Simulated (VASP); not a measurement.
# TaAl3 (I4/mmm) in VASP: notebook

The runs below take TaAl3 through single point, with PBEsol.

All numbers are computed with VASP 6.6.1; they aren't measurements. Logs are shortened: lines on timing, memory, paths and dates and some standing lists are left out, and cuts for length are marked.

## Step 1: The cell of the first run

Symmetry: I4/mmm, No. 139, tetragonal system. Conventional cell: a = 4.002 Å, b = 4.002 Å, c = 8.200 Å, α = 90.00°, β = 90.00°, γ = 90.00°. Ta (site symmetry 4/mmm) has 12 Al at 2.83 to 2.86 Å within 3.7 Å. Within 3.7 Å of Al (site symmetry 4/mmm) lie 4 Ta at 2.83 Å and 8 Al at 2.86 Å. Within 3.7 Å of Al (site symmetry -4m2) lie 8 Al at 2.83 to 2.86 Å and 4 Ta at 2.86 Å.

## Step 2: Single point, PBEsol (16.41 Å³/atom)

The input, INCAR:

```
PREC = Accurate
ENCUT = 520
EDIFF = 1E-6
ISMEAR = 0
SIGMA = 0.15
LREAL = False
LASPH = True
NELM = 100
ALGO = Fast
ISIF = 2
LWAVE = False
LCHARG = False
GGA = PS
NBANDS = 18
```

The input, KPOINTS:

```
regular mesh
0
Gamma
  16 16 16
```

The input, POSCAR:

```
TaAl3
1.0
   -2.0009024281      2.0009024281      4.1000491655
    2.0009024281     -2.0009024281      4.1000491655
    2.0009024281      2.0009024281     -4.1000491655
Ta Al
1 3
Direct
    0.5000000000      0.5000000000      0.0000000000
    0.0000000000      0.0000000000      0.0000000000
    0.7500000000      0.2500000000      0.5000000000
    0.2500000000      0.7500000000      0.5000000000
```

Potentials or basis: VASP PAW PBE potentials, release 64 (Ta_pv, Al).

Command:

```bash
$ cat potpaw_PBE.64/Ta_pv/POTCAR potpaw_PBE.64/Al/POTCAR > POTCAR
$ mpirun -np 1 vasp_std > vasp.out
```

OUTCAR:

```text
PREC = Accurate
   ENCUT = 520
   EDIFF = 1E-6
   ISMEAR = 0
   LREAL = False
   LASPH = True
   NELM = 100
   ISIF = 2
   GGA = PS

 ion  position               nearest neighbor table
   1  0.500  0.500  0.000-   2 2.83   2 2.83   2 2.83   2 2.83   4 2.86   3 2.86   4 2.86   3 2.86
                             4 2.86   4 2.86   3 2.86   3 2.86
   2  0.000  0.000  0.000-   1 2.83   1 2.83   1 2.83   1 2.83   4 2.86   3 2.86   4 2.86   4 2.86
                             3 2.86   3 2.86   4 2.86   3 2.86
   3  0.750  0.250  0.500-   4 2.83   4 2.83   4 2.83   4 2.83   2 2.86   1 2.86   2 2.86   2 2.86
                             1 2.86   1 2.86   2 2.86   1 2.86
   4  0.250  0.750  0.500-   3 2.83   3 2.83   3 2.83   3 2.83   2 2.86   1 2.86   2 2.86   1 2.86
                             2 2.86   2 2.86   1 2.86   1 2.86

  LATTYP: Found a body centered tetragonal cell.
 ALAT       =     4.0018048562
 C/A-ratio  =     2.0491000000

  Lattice vectors:

 A1 = (  -2.0009024281,   2.0009024281,   4.1000491655)
 A2 = (   2.0009024281,  -2.0009024281,   4.1000491655)
 A3 = (   2.0009024281,   2.0009024281,  -4.1000491655)

Analysis of symmetry for initial positions (statically):
=====================================================================
 Subroutine PRICEL returns:
 Original cell was already a primitive cell.

 Routine SETGRP: Setting up the symmetry group for a
 body centered tetragonal supercell.

 Subroutine GETGRP returns: Found 16 space group operations
 (whereof 16 operations were pure point group operations)
 out of a pool of 16 trial point group operations.

The static configuration has the point symmetry D_4h.

Analysis of symmetry for dynamics (positions and initial velocities):
=====================================================================
 Subroutine PRICEL returns:
 Original cell was already a primitive cell.

 Routine SETGRP: Setting up the symmetry group for a
 body centered tetragonal supercell.

 Subroutine GETGRP returns: Found 16 space group operations
 (whereof 16 operations were pure point group operations)
 out of a pool of 16 trial point group operations.

The dynamic configuration has the point symmetry D_4h.

 Subroutine INISYM returns: Found 16 space group operations
 (whereof 16 operations are pure point group operations),
 and found     1 'primitive' translations

----------------------------------------------------------------------------------------

                                     Primitive cell

  volume of cell :      65.6600

  direct lattice vectors                    reciprocal lattice vectors
    -2.000902428  2.000902428  4.100049165     0.000000000  0.249887247  0.121949757
     2.000902428 -2.000902428  4.100049165     0.249887247  0.000000000  0.121949757
     2.000902428  2.000902428 -4.100049165     0.249887247  0.249887247  0.000000000

  length of vectors
     4.981729039  4.981729039  4.981729039     0.278056433  0.278056433  0.353393934

  position of ions in fractional coordinates (direct lattice)
     0.500000000  0.500000000  0.000000000
     0.000000000  0.000000000  0.000000000
     0.750000000  0.250000000  0.500000000
     0.250000000  0.750000000  0.500000000

  ion indices of the primitive-cell ions
   primitive index   ion index
                 1           1
                 2           2
                 3           3
                 4           4

----------------------------------------------------------------------------------------

 KPOINTS: regular mesh

Automatic generation of k-mesh.
 Grid dimensions read from file:
 generate k-points for:   16   16   16

 Generating k-lattice:

  Cartesian coordinates                     Fractional coordinates (reciprocal lattice)
     0.000000000  0.015617953  0.007621860     0.062500000 -0.000000000  0.000000000
     0.015617953  0.000000000  0.007621860    -0.000000000  0.062500000  0.000000000
     0.015617953  0.015617953  0.000000000     0.000000000  0.000000000  0.062500000

  Length of vectors
     0.017378527  0.017378527  0.022087121

  Shift w.r.t. Gamma in fractional coordinates (k-lattice)
     0.000000000  0.000000000  0.000000000

 Subroutine IBZKPT returns following result:
 ===========================================

 Found    349 irreducible k-points:

 Following reciprocal coordinates:
            Coordinates               Weight
  0.000000  0.000000  0.000000      1.000000
  0.062500 -0.000000  0.000000      8.000000
  0.125000 -0.000000  0.000000      8.000000
  0.187500  0.000000  0.000000      8.000000
  0.250000 -0.000000  0.000000      8.000000
  0.312500  0.000000  0.000000      8.000000
[... 16 lines left out ...]
 -0.125000  0.062500 -0.000000     16.000000
 -0.062500  0.062500  0.000000      4.000000
 [... further k-points ...]
   k-points           NKPTS =    349   k-points in BZ     NKDIM =    349   number of bands    NBANDS=     18
   number of dos      NEDOS =    301   number of ions     NIONS =      4
   total plane-waves  NPLWV =  64000
   dimension x,y,z NGX =    40 NGY =   40 NGZ =   40
   dimension x,y,z NGXF=    80 NGYF=   80 NGZF=   80
   ions per type =               1   3
   NGX,Y,Z   is equivalent  to a cutoff of  13.35, 13.35, 13.35 a.u.
   NGXF,Y,Z  is equivalent  to a cutoff of  26.70, 26.70, 26.70 a.u.
 SYSTEM =  unknown system
   PREC   = accura    normal or accurate (medium, high low for compatibility)
   ISTART =      0    job   : 0-new  1-cont  2-samecut
   ICHARG =      2    charge: 1-file 2-atom 10-const
   ISPIN  =      1    spin polarized calculation?
   LNONCOLLINEAR =      F non collinear calculations
   LSORBIT =      F    spin-orbit coupling
   LASPH  =      T    aspherical Exc in radial PAW
   ENCUT  =  520.0 eV  38.22 Ry    6.18 a.u.   9.26  9.26  9.26*2*pi/ulx,y,z
   NELM   =    100;   NELMIN=  2; NELMDL= -5     # of ELM steps
   EDIFF  = 0.1E-05   stopping-criterion for ELM
   LREAL  =      F    real-space projection
   EDIFFG = 0.1E-04   stopping-criterion for IOM
   NSW    =      0    number of steps for IOM
   IBRION =     -1    ionic relax: 0-MD 1-quasi-New 2-CG
   NFREE  =      0    steps in history (QN), initial steepest desc. (CG)
   ISIF   =      2    stress and relaxation
   ISYM   =      2    0-nonsym 1-usesym 2-fastsym
   POTIM  = 0.5000    time-step for ionic-motion
   TEBEG  =    0.0;   TEEND  =   0.0 temperature during run
   PSTRESS=    0.0 pullay stress
   NELECT =      20.0000    total number of electrons
   NUPDOWN=      -1.0000    fix difference up-down
   EMIN   =  10.00;   EMAX   =-10.00  energy-range for DOS
   EFERMI =   0.00;   METHOD = LEGACY
   ISMEAR =     0;   SIGMA  =   0.15  broadening in eV -4-tet -1-fermi 0-gaus
   EFERMI_NEDOS =   21; number of points for ismear=-14 and -15
   IALGO  =     68    algorithm
   IMIX   =      4    mixing-type and parameters
     AMIX     =   0.40;   BMIX     =  1.00
     AMIX_MAG =   1.60;   BMIX_MAG =  1.00
  volume/ion in A,a.u.               =      16.41       110.77
  Fermi-wavevector in a.u.,A,eV,Ry     =   1.101500  2.081533 16.507982  1.213302
  Thomas-Fermi vector in A             =   2.237928
   LORBIT       =      0    0 simple, 1 ext, 2 COOP (PROOUT), +10 PAW based schemes
   GGA     = PS    functional components
   LHFCALC =     F    Hartree Fock is set to
   AEXX    =    0.0000 exact exchange contribution
   IVDW    =     0    specifies the selected vdW correction
   LEPSILON=     F    determine dielectric tensor
   LRPA    =     F    only Hartree local field effects (RPA)
 non-spin polarized calculation
 RMM-DIIS sequential band-by-band and
 Gauss-broadening in eV      SIGMA  =   0.15
  energy-cutoff  :      520.00
  volume of cell :       65.66
 maximum number of plane-waves:      1799
 NGX is ok and might be reduce to    40
   NGX = 19   NGY = 19   NGZ = 19

 number of electron      20.0000001 magnetization

 Free energy of the ion-electron system (eV)
  ---------------------------------------------------
  ext. energy  EPLUGINS =         0.00000000
  ---------------------------------------------------
  free energy    TOTEN  =       -25.85774868 eV

  energy without entropy =      -25.84899619  energy(sigma->0) =      -25.85337244

 E-fermi :   7.5313     XC(G=0): -11.0346

 val. band max:        7.5284699203   @ k =  -0.4375   0.4375   0.3750
 cond. band min:       7.5324466671   @ k =   0.2500  -0.0000   0.0000
 fundamental gap:      0.0039767468
 Fermi energy:         7.5312674402

 k-point     1 :       0.0000    0.0000    0.0000
  band No.  band energies     occupation
      1     -26.7956      2.00000
      2     -26.7956      2.00000
      3     -26.5590      2.00000
      4      -3.0888      2.00000
      5       4.3133      2.00000
      6       4.7546      2.00000
[... 10 lines left out ...]
     17      12.5702      0.00000
     18      13.0963      0.00000

 k-point     2 :       0.0625   -0.0000    0.0000
  band No.  band energies     occupation
      1     -26.7968      2.00000
      2     -26.7956      2.00000
      3     -26.5590      2.00000
      4      -3.0381      2.00000
      5       4.1858      2.00000
      6       4.7052      2.00000
[... 10 lines left out ...]
     17      12.7440      0.00000
     18      13.0792      0.00000

 k-point     3 :       0.1250   -0.0000    0.0000
  band No.  band energies     occupation
      1     -26.8000      2.00000
      2     -26.7954      2.00000
      3     -26.5590      2.00000
      4      -2.8869      2.00000
      5       3.8194      2.00000
      6       4.4290      2.00000
[... 10 lines left out ...]
     17      12.9362      0.00000
     18      13.4653      0.00000

 k-point     4 :       0.1875    0.0000    0.0000
  band No.  band energies     occupation
      1     -26.8048      2.00000
      2     -26.7951      2.00000
      3     -26.5590      2.00000
      4      -2.6374      2.00000
      5       3.2923      2.00000
      6       4.1086      2.00000
[... 375 lines left out ...]
      4      -2.6448      2.00000
      5       3.5025      2.00000
      6       4.2947      2.00000
[... 10 lines left out ...]
     17      12.7490      0.00000
     18      13.8321      0.00000

 k-point    23 :      -0.1250    0.0625   -0.0000
  band No.  band energies     occupation
      1     -26.7999      2.00000
      2     -26.7965      2.00000
      3     -26.5588      2.00000
      4      -2.8751      2.00000
      5       4.1098      2.00000
      6       4.4966      2.00000
[... 10 lines left out ...]
     17      12.7917      0.00000
     18      13.3513      0.00000

 k-point    24 :      -0.0625    0.0625    0.0000
  band No.  band energies     occupation
      1     -26.7968      2.00000
      2     -26.7966      2.00000
      3     -26.5589      2.00000
      4      -3.0069      2.00000
      5       4.3833      2.00000
      6       4.7177      2.00000
[... 10 lines left out ...]
     17      12.7890      0.00000
     18      12.9974      0.00000

 [... further k-points ...]

------------------------ aborting loop because EDIFF is reached ----------------------------------------

  FORCE on cell =-STRESS in cart. coord.  units (eV):
  Direction    XX          YY          ZZ          XY          YZ          ZX
  --------------------------------------------------------------------------------------
  -------------------------------------------------------------------------------------
  Total       -4.5135195     -4.5135195      1.7563287      0.0000000      0.0000000      0.0000000
  in kB     -110.1349157   -110.1349157     42.8563809      0.0000000      0.0000000      0.0000000
  external PRESSURE =     -59.1378168 kB  Pullay stress =       0.0000000 kB

 VOLUME and BASIS-vectors are now :
 -----------------------------------------------------------------------------
  energy-cutoff  :      520.00
  volume of cell :       65.66
      direct lattice vectors                 reciprocal lattice vectors
    -2.000902428  2.000902428  4.100049165     0.000000000  0.249887247  0.121949757
     2.000902428 -2.000902428  4.100049165     0.249887247  0.000000000  0.121949757
     2.000902428  2.000902428 -4.100049165     0.249887247  0.249887247  0.000000000

 POSITION                                       TOTAL-FORCE (eV/Angst)
 -----------------------------------------------------------------------------------
      0.00000      0.00000      4.10005         0.000000      0.000000     -0.000000
      0.00000      0.00000      0.00000         0.000000      0.000000     -0.000000
      0.00000      2.00090      2.05002         0.000000     -0.000000     -0.000000
      2.00090      0.00000      2.05002        -0.000000      0.000000      0.000000
 -----------------------------------------------------------------------------------
    total drift:                               -0.000000     -0.000000      0.000000

  FREE ENERGIE OF THE ION-ELECTRON SYSTEM (eV)
  ---------------------------------------------------
  free  energy   TOTEN  =       -25.8577486805 eV

  energy  without entropy=      -25.8489961935  energy(sigma->0) =      -25.85337244
```

It took 4.3 min on 1 thread of Intel Xeon 6975P-C (Granite Rapids), shared host; peak memory 0.54 GiB.

What came out:

- Free energy: -25.8577 eV
- Pressure: -5.9 GPa
- Band gap on the k mesh: zero (bands 10 and 11 overlap by 0.36 eV)

Levels at points of the mesh, in eV from the Fermi level:
```
           k point  band 6  band 7  band 8  band 9  band 10  band 11  band 12  band 13  band 14  band 15
(0.00, 0.00, 0.00)   -2.78   -2.36   -2.36   -2.27     0.03     0.93     0.93     1.21     2.04     4.40
(0.50, 0.00, 0.00)   -4.44   -2.86   -2.34   -0.99    -0.40     1.20     1.29     1.97     3.03     4.56
(0.50, 0.50, 0.00)   -5.25   -3.90   -3.15   -3.12    -1.74     0.84     1.64     3.02     3.28     3.47
(0.50, 0.50, 0.50)   -3.55   -1.70   -1.70   -1.22     0.00     0.00     0.32     3.13     5.29     5.40
```

Caveat: the stress differs along the axes, from -11 to 4 GPa; the PAW data sets were made with another functional, which shifts forces and pressure a little; spin-orbit coupling is left out, which moves the levels of the heavy elements.

## Step 3: Single point, PBEsol (17.25 Å³/atom)

This run uses another cell than the first one, of 17.25 Å³/atom.

INCAR is that of step 2.

The input, KPOINTS:

```
Automatic mesh
0
Gamma
  16 16 16
```

The input, POSCAR:

```
TaAl3
1.0
   -2.0070539906      2.0070539906      4.2812468674
    2.0070539906     -2.0070539906      4.2812468674
    2.0070539906      2.0070539906     -4.2812468674
Ta Al
1 3
Direct
    0.5000000000      0.5000000000      0.0000000000
    0.0000000000      0.0000000000      0.0000000000
    0.7500000000      0.2500000000      0.5000000000
    0.2500000000      0.7500000000      0.5000000000
```

Potentials or basis: VASP PAW PBE potentials, release 64 (Ta_pv, Al).

Command:

```bash
$ cat potpaw_PBE.64/Ta_pv/POTCAR potpaw_PBE.64/Al/POTCAR > POTCAR
$ mpirun -np 1 vasp_std > vasp.out
```

OUTCAR:

```text
PREC = Accurate
   ENCUT = 520
   EDIFF = 1E-6
   ISMEAR = 0
   LREAL = False
   LASPH = True
   NELM = 100
   ISIF = 2
   GGA = PS

 ion  position               nearest neighbor table
   1  0.500  0.500  0.000-   2 2.84   2 2.84   2 2.84   2 2.84   4 2.93   3 2.93   4 2.93   3 2.93
                             4 2.93   4 2.93   3 2.93   3 2.93
   2  0.000  0.000  0.000-   1 2.84   1 2.84   1 2.84   1 2.84   4 2.93   3 2.93   4 2.93   3 2.93
                             3 2.93   3 2.93   4 2.93   4 2.93
   3  0.750  0.250  0.500-   4 2.84   4 2.84   4 2.84   4 2.84   2 2.93   1 2.93   2 2.93   1 2.93
[... 712 lines left out ...]
  -------------------------------------------------------------------------------------
  Total       -5.8963996     -5.8963996     -2.7456922      0.0000000      0.0000000      0.0000000
  in kB     -136.9459250   -136.9459250    -63.7696528      0.0000000      0.0000000      0.0000000
  external PRESSURE =    -112.5538343 kB  Pullay stress =       0.0000000 kB

 VOLUME and BASIS-vectors are now :
 -----------------------------------------------------------------------------
  energy-cutoff  :      520.00
  volume of cell :       68.98
      direct lattice vectors                 reciprocal lattice vectors
    -2.007053991  2.007053991  4.281246867     0.000000000  0.249121350  0.116788407
     2.007053991 -2.007053991  4.281246867     0.249121350  0.000000000  0.116788407
     2.007053991  2.007053991 -4.281246867     0.249121350  0.249121350  0.000000000

 POSITION                                       TOTAL-FORCE (eV/Angst)
 -----------------------------------------------------------------------------------
      0.00000      0.00000      4.28125         0.000000      0.000000      0.000000
      0.00000      0.00000      0.00000         0.000000      0.000000      0.000000
     -0.00000      2.00705      2.14062         0.000000      0.000000     -0.000000
      2.00705     -0.00000      2.14062        -0.000000     -0.000000     -0.000000
 -----------------------------------------------------------------------------------
    total drift:                               -0.000000     -0.000000      0.000000

  FREE ENERGIE OF THE ION-ELECTRON SYSTEM (eV)
  ---------------------------------------------------
  free  energy   TOTEN  =       -25.8028416649 eV

  energy  without entropy=      -25.7933773494  energy(sigma->0) =      -25.79810951
```

OSZICAR:

```text
N       E                     dE             d eps       ncg     rms          rms(c)
DAV:   1     0.778635222022E+02    0.77864E+02   -0.92503E+03 12636   0.950E+02
DAV:   2    -0.240784052312E+02   -0.10194E+03   -0.99470E+02 15498   0.223E+02
DAV:   3    -0.266487929675E+02   -0.25704E+01   -0.25260E+01 16452   0.310E+01
DAV:   4    -0.266767976695E+02   -0.28005E-01   -0.27868E-01 15692   0.347E+00
DAV:   5    -0.266772591383E+02   -0.46147E-03   -0.46144E-03 15902   0.475E-01    0.123E+01
RMM:   6    -0.259144012426E+02    0.76286E+00   -0.18894E+00 13601   0.682E+00    0.508E+00
RMM:   7    -0.258302257088E+02    0.84176E-01   -0.20801E-01 16233   0.252E+00    0.247E+00
RMM:   8    -0.258030060121E+02    0.27220E-01   -0.56635E-02 15145   0.128E+00    0.258E-01
RMM:   9    -0.258037333627E+02   -0.72735E-03   -0.17265E-02 15957   0.560E-01    0.185E-01
RMM:  10    -0.258027947616E+02    0.93860E-03   -0.28048E-03 14480   0.316E-01    0.565E-02
RMM:  11    -0.258028460266E+02   -0.51265E-04   -0.44038E-04 16592   0.121E-01    0.547E-02
RMM:  12    -0.258028532732E+02   -0.72466E-05   -0.73689E-05 17203   0.510E-02    0.512E-02
RMM:  13    -0.258028445233E+02    0.87498E-05   -0.25397E-05 14700   0.254E-02    0.553E-02
RMM:  14    -0.258028415226E+02    0.30008E-05   -0.74812E-06 13819   0.138E-02    0.147E-02
RMM:  15    -0.258028416649E+02   -0.14232E-06   -0.16851E-06 11325   0.652E-03
   1 F= -.25802842E+02 E0= -.25798110E+02  d E =-.946432E-02
```

Wall time 4.7 min (1 thread of Intel Xeon 6975P-C (Granite Rapids), shared host); peak memory 0.55 GiB.

Results:

```
Free energy            : -25.8028 eV
Pressure               : -11.3 GPa
Band gap on the k mesh : zero (bands 10 and 11 overlap by 0.46 eV)
```

Stress tensor (GPa, compression positive):
```
-13.69   0.00   0.00
  0.00 -13.69   0.00
  0.00   0.00  -6.38
```

Levels at points of the mesh, in eV from the Fermi level:
```tsv
k point	band 7	band 8	band 9	band 10	band 11	band 12	band 13	band 14
(0.00, 0.00, 0.00)	-2.53	-2.17	-2.17	0.09	0.99	0.99	1.09	1.96
(0.50, 0.00, 0.00)	-3.09	-2.17	-1.06	-0.35	1.22	1.38	2.11	2.83
(0.50, 0.50, 0.00)	-3.84	-3.20	-3.03	-1.82	0.81	1.65	2.58	2.76
(0.50, 0.50, 0.50)	-1.52	-1.52	-1.18	0.00	0.00	0.30	2.86	4.80
```

Caveat: the stress differs along the axes, from -14 to -6 GPa; the PAW data sets were made with another functional, which shifts forces and pressure a little; spin-orbit coupling is left out, which moves the levels of the heavy elements.

[end of part 1 of 2]
